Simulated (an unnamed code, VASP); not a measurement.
# Cross-check of Te (Tellurium) between VASP and the unnamed code, part 2 of 2

Aim: how closely do two programs agree when they are given the same cell, functional and k mesh? The cell is taken from a series of runs on this material, whose earlier steps may have relaxed, scaled, displaced or heated it; both programs get it as it stands.

VASP 6.6.1 and the unnamed code.

So far: The starting structure; VASP: zone-centre phonons, PBEsol.

## (3) the unnamed code: zone-centre phonons, PBEsol

Level of this step: the unnamed code beside VASP: Kohn-Sham DFT, plane waves, PBEsol (unnamed code).

The unnamed code runs on its PAW soft_1 files.

The same cell, functional, mesh and smearing now go to the unnamed code, which takes its cutoff from its data sets.

File input.yaml:

```yaml
crystal:
  lattice:
    - [4.2731749862, 0.0, 0.0]
    - [-2.1365874931, 3.7006780929, 0.0]
    - [0.0, 0.0, 6.0032852242]
  atoms:
    - { symbol: Te, position: [0.2857646842, 0.0, 0.3333333333] }
    - { symbol: Te, position: [0.0, 0.2857646842, 0.6666666667] }
    - { symbol: Te, position: [0.7142353158, 0.7142353158, 0.0] }
kpoints:
  mp_grid: { grid: [12, 12, 8] }
hamiltonian:
  xc: pbesol
  pseudopotentials: { kind: paw, paw: { folder: soft_1 }, xc_functional: pbe }
scf:
  occupations: { method: methfessel_paxton, width: 0.2 }
output:
  eigenvalues: true
phonons:
  method: dfpt
```

Run with:

```console
$ dft run input.yaml --threads 4 --pin off --max-ram 10240MiB --backend cpu --events-out ev --progress --plain --runs-dir out
```

Numbers of over 12 decimals in the logs are rounded to 6 here.

The log of the run:

```text
zone centre: on kpoints.mp_grid the ground state, and the responses unless they are solved on pairs of k-points, stand on 320 of the mesh's 1152 k-points, reduced under 2 symmetry operations, with k and −k counted as one. Each operation leaves every solved displacement unchanged or reverses it
Engine: dft, x86_64-unknown-linux-gnu
Pseudopotentials: kind: paw
Pseudopotential: Te, paw, valence charge 16, recommended cutoff 420 eV (normal), soft_1/Te.paw
Functional definition: PBEsol
  exchange = pbesol_x
  correlation = pbesol_c
Crystal: 3 atoms, lattice volume = 94.934 Å³
Basis set: ecut = 420 eV, 1863 PW (Γ), exchange–correlation on 60×60×90 points (8 copies of the dense FFT grid, shifted against one another)
Bands: 29, of which v1, the nominal top of the filled ones, is band 24 counted from 1 (23 counted from 0)
Symmetry: 6 space group operations
k-points: 320 of 1152 (irreducible under 2 space group operations, time reversal used)
Non-local potential: Te, projectors of the file, l = 0: 2, l = 1: 2, l = 2: 2, l = 3: 1
PAW form: soft (Blöchl's): semilocal exchange-correlation on the pseudo side does not see the compensation charge
PAW frozen core: Te, regenerated for the run's functional, and the local potential with it (the file was generated under x = pbe(κ = 0.804, μ = 0.219515), c = pbe(β = 0.066725))
PAW one-centre angular grid: Te, 590 points (default); XC on 64 Gauss nodes
Initial density: superposition of atomic densities (chi_scale 0.1, normalization cell)
Initial wavefunctions: pseudopotential atomic-orbital guess
Functional: x = pbesol(κ = 0.804, μ = 0.123457), c = pbesol(β = 0.046)
SCF iter   1: F=—  HF=-20704.824475 eV  |F-HF|=—  |Δ(HF+E_count)|=         —  Δρ=1.41e-2  dr2=1.37e-1  ethr=3.10e-3  ⟨swp⟩=8.6  Hψ=45759  notcnv=0
preconditioner: auto → Resta (q_TF=auto, 2.435 Å⁻¹)  ε∞=4.4  [insulator: Δε(μ)=0.298 eV  Ē_g=8.728 eV  σ=0.200 eV  W_gap=0.85  n_scr=22 (ndim 8)  ℏωp=16.2 eV  f_vac=0.001  D(μ)=-0.05/eV (n_scr^D=0)  ε∞_Penn≈4.4]
SCF iter   2: F=—  HF=-20704.806043 eV  |F-HF|=—  |Δ(HF+E_count)|=   1.84e-2  S|Δr|=    0.00e0  Δρ=8.18e-3  dr2=4.53e-2  ethr=2.85e-4  ⟨swp⟩=1.0  Hψ=11849  notcnv=0  defer=2
SCF iter   3: F=—  HF=-20704.799067 eV  |F-HF|=—  |Δ(HF+E_count)|=   6.98e-3  S|Δr|=    0.00e0  Δρ=6.41e-4  dr2=3.45e-4  ethr=9.43e-5  ⟨swp⟩=2.0  Hψ=13085  notcnv=0  defer=2
SCF iter   4: F=—  HF=-20704.799187 eV  |F-HF|=—  |Δ(HF+E_count)|=   1.20e-4  S|Δr|=    0.00e0  Δρ=2.07e-4  dr2=4.13e-5  ethr=7.18e-7  ⟨swp⟩=2.0  Hψ=16894  notcnv=0  defer=2
SCF iter   5: F=—  HF=-20704.799203 eV  |F-HF|=—  |Δ(HF+E_count)|=   1.54e-5  S|Δr|=    0.00e0  Δρ=7.30e-5  dr2=6.95e-6  ethr=8.60e-8  ⟨swp⟩=2.0  Hψ=16527  notcnv=0  defer=2
SCF iter   6: F=—  HF=-20704.799206 eV  |F-HF|=—  |Δ(HF+E_count)|=   2.69e-6  S|Δr|=    0.00e0  Δρ=1.62e-5  dr2=3.03e-7  ethr=1.45e-8  ⟨swp⟩=3.0  Hψ=18077  notcnv=0  defer=2
SCF iter   7: F=—  HF=-20704.799209 eV  |F-HF|=—  |Δ(HF+E_count)|=   3.45e-6  S|Δr|=    0.00e0  Δρ=2.41e-6  dr2=5.46e-9  ethr=6.32e-10  ⟨swp⟩=2.0  Hψ=12071  notcnv=0  defer=2
SCF iter   8: F=—  HF=-20704.799209 eV  |F-HF|=—  |Δ(HF+E_count)|=   7.34e-9  S|Δr|=    0.00e0  Δρ=6.94e-7  dr2=3.50e-10  ethr=1.14e-11  ⟨swp⟩=2.0  Hψ=16960  notcnv=0  defer=2
SCF iter   9: F=—  HF=-20704.799209 eV  |F-HF|=—  |Δ(HF+E_count)|=  1.35e-10  S|Δr|=    0.00e0  Δρ=2.04e-7  dr2=2.86e-11  ethr=1.00e-12  ⟨swp⟩=2.0  Hψ=16912  notcnv=0  defer=2
SCF iter  10: F=-20704.799209 eV  HF=-20704.799209 eV  |F-HF|=1.09e-11  |Δ(HF+E_count)|=  7.28e-12  S|Δr|=    0.00e0  Δρ=6.43e-8  dr2=2.49e-12  ethr=1.00e-12  ⟨swp⟩=9.5  Hψ=51952  notcnv=0
SCF 1 converged in 10 iterations: F = -20704.799209 eV  dr2 = 2.49e-12
  greatest PAW one-centre occupation: 0.998 electrons in one spin orbital (limit 2), on the Te atom at site 1 (counted from 0), in its partial waves of l = 2
DFPT response loops at Γ: preconditioner auto → Kerker (q_TF=auto, 2.435 Å⁻¹) (partly filled bands, converged f_vac=0.008); β = 1.00, the filter's whole step (`scf.mixing.beta` (0.50) is not read by the response loops under this deck's `scf.mixing.preconditioner`; to damp them name `kerker` or `kerker_dos`, under which they read `scf.mixing.beta`, and type it under 1.00, their step now; both keys bind the ground state too); Broyden in place of MSR1
SCF converged after 10 iterations
Stability not checked: this state was not tested for a lower state beside it, because cold or Methfessel-Paxton smearing, or corrected tetrahedra, fill the levels in a way that the test cannot read (fill_not_monotonic; see scf.lower_state_search)
Free energy (F): -20704.799209 eV
Harris-Foulkes:  -20704.799209 eV  (|F-HF|=1.09e-11)
Internal energy: -20704.802657 eV  (E = F + TS)
E sigma→0 (E₀):  -20704.800071 eV
Entropy (-TS):   0.003448 eV (1.149 meV/atom)
Fermi energy:    9.765834 eV
Step filling:    the computed levels leave a gap of 0.0000 eV = 0.0 smearing widths at the electron count; against every level under it full and every level over it empty, smearing changes F+E_penalty+E_count by +0.419 meV and its σ→0 estimate by -0.443 meV
--- Per-component energies (eV) ---
  E_band       = -757.704350
  E_kinetic    = 517.071584
  E_local      = -4686.906064  (includes V_loc(G=0)·N_el)
  E_nonlocal   = 200.693781
  E_hartree    = 2347.524162
  E_xc         = -366.203065
  E_vxc        = -307.522290  (∫ρ·V_xc dr)
  E_paw        = -13773.476118  (= ΣΔE_a)
  E_vpaw       = -1176.089895  (= ΣTr[D̂ρ^β])
  E_aug_tail   = 0.000250  (compensation charges beyond the density's cutoff)
  E_ewald      = -4944.631621
  E_core_change = 1.124434  (= ΣΔE_core)
  E_smearing   = 0.003448  (= −TS)
  E_closure    = -0.000000  (closes the sum)
  Σ components = -20704.799209   (vs F -20704.799209, Δ=0.00e0)
--- Band table (eV; the first three rows and the last of 320) ---
  k-point 0: bands = [... 20 lower, 7.1780, 7.9779, 7.9779, 8.6085, 10.7392, 10.7392, 11.4948, 14.5159, ... 1 higher]
  k-point 1: bands = [... 20 lower, 7.3251, 8.0448, 8.1676, 8.6375, 10.6057, 10.6284, 11.3244, 14.0554, ... 1 higher]
  k-point 2: bands = [... 20 lower, 7.2888, 8.2277, 8.5154, 8.7230, 10.3151, 10.3642, 10.9173, 13.6596, ... 1 higher]
  k-point 319: bands = [... 20 lower, 4.9747, 8.1673, 8.5222, 9.4633, 10.3202, 11.2163, 11.2957, 14.6559, ... 1 higher]
--- Phonons (Γ-DFPT): 3 representative perturbations + reference, on 320 of 1152 k-points (Σ response iterations 9) ---
  k mesh reduced under 2 symmetry operations, with k and −k counted as one. Each operation leaves every solved displacement unchanged or reverses it
  ASR residual: 3.916e-5 → 0.000e0 eV/Å²; symmetrization residual: 2.830e-6 eV/Å²
  ASR residual per site (eV/Å²): 3.92e-5 3.92e-5 3.92e-5
  Γ frequencies (cm⁻¹): 0.00 0.00 0.00 80.12 80.12 88.07 96.48 125.17 125.17
  non-analytic LO–TO correction: not included (Born effective charges unavailable; polar crystals: no LO–TO splitting at Γ)
```

Elapsed: 3.9 min, on 4 threads of Intel Xeon at 2.50GHz (Skylake/Cascade Lake), shared host; peak memory 2.6 GiB.

## (4) Differences

Known differences besides the potentials themselves: the data sets hold 48 valence electrons in the unnamed code (on its PAW soft_1 files) and 18 in VASP; the cutoff is 420 eV in the unnamed code and 500 eV in VASP; the unnamed code makes its cores anew for this functional, VASP keeps those of its PBE data sets. Total energies have different zeros and are not compared.

Both answers:

| quantity | unnamed code | VASP | difference |
| --- | --- | --- | --- |
| optical mode 1 to 2 (cm⁻¹) | 80.1 | 80.2 | -0.07 % |
| optical mode 3 (cm⁻¹) | 88.1 | 88.5 | -0.50 % |
| optical mode 4 (cm⁻¹) | 96.5 | 97.4 | -0.99 % |
| optical mode 5 to 6 (cm⁻¹) | 125.2 | 125.7 | -0.46 % |

Modes are paired by rising frequency, not by their patterns, so a pair may set unlike modes beside each other; they are those without the splitting of longitudinal modes.

## (5) What came out

```yaml
r_m_s_difference_of_the_optical_zone_centre_modes_each_program_s_sorted_by_frequency_zone_centre_phonons_pbesol: 0.55 cm⁻¹
difference_in_optical_mode_4_zone_centre_phonons_pbesol: -1.0 %
```

The r.m.s. difference of the optical zone-centre modes, each program's sorted by frequency is 0.55 cm⁻¹ (zone-centre phonons, PBEsol). The data sets hold unlike numbers of valence electrons (48 in the unnamed code and 18 in VASP), so part of the differences may come from the potentials. Among the rows given in per cent, the largest difference of the zone-centre phonons, PBEsol pair is in optical mode 4, -1.0 %. Such differences can come from data sets, numerical settings and the points named under the comparisons, not from the functional's error against experiment.

[Lines on the potential files, build, host, timing and source positions are cut from VASP's logs without a mark.]

[Logs are printed without paths, hosts, clocks, repeated set-up lines and the standing remarks that a program may print on its own settings, such as how far it seeks lower states.]

[Hosts, paths, dates, database ids (printed as entryN), source tags and the programs' standing remarks are cut or masked in the printed files.]

[VASP runs that did not converge can be left out without a line of their own.]
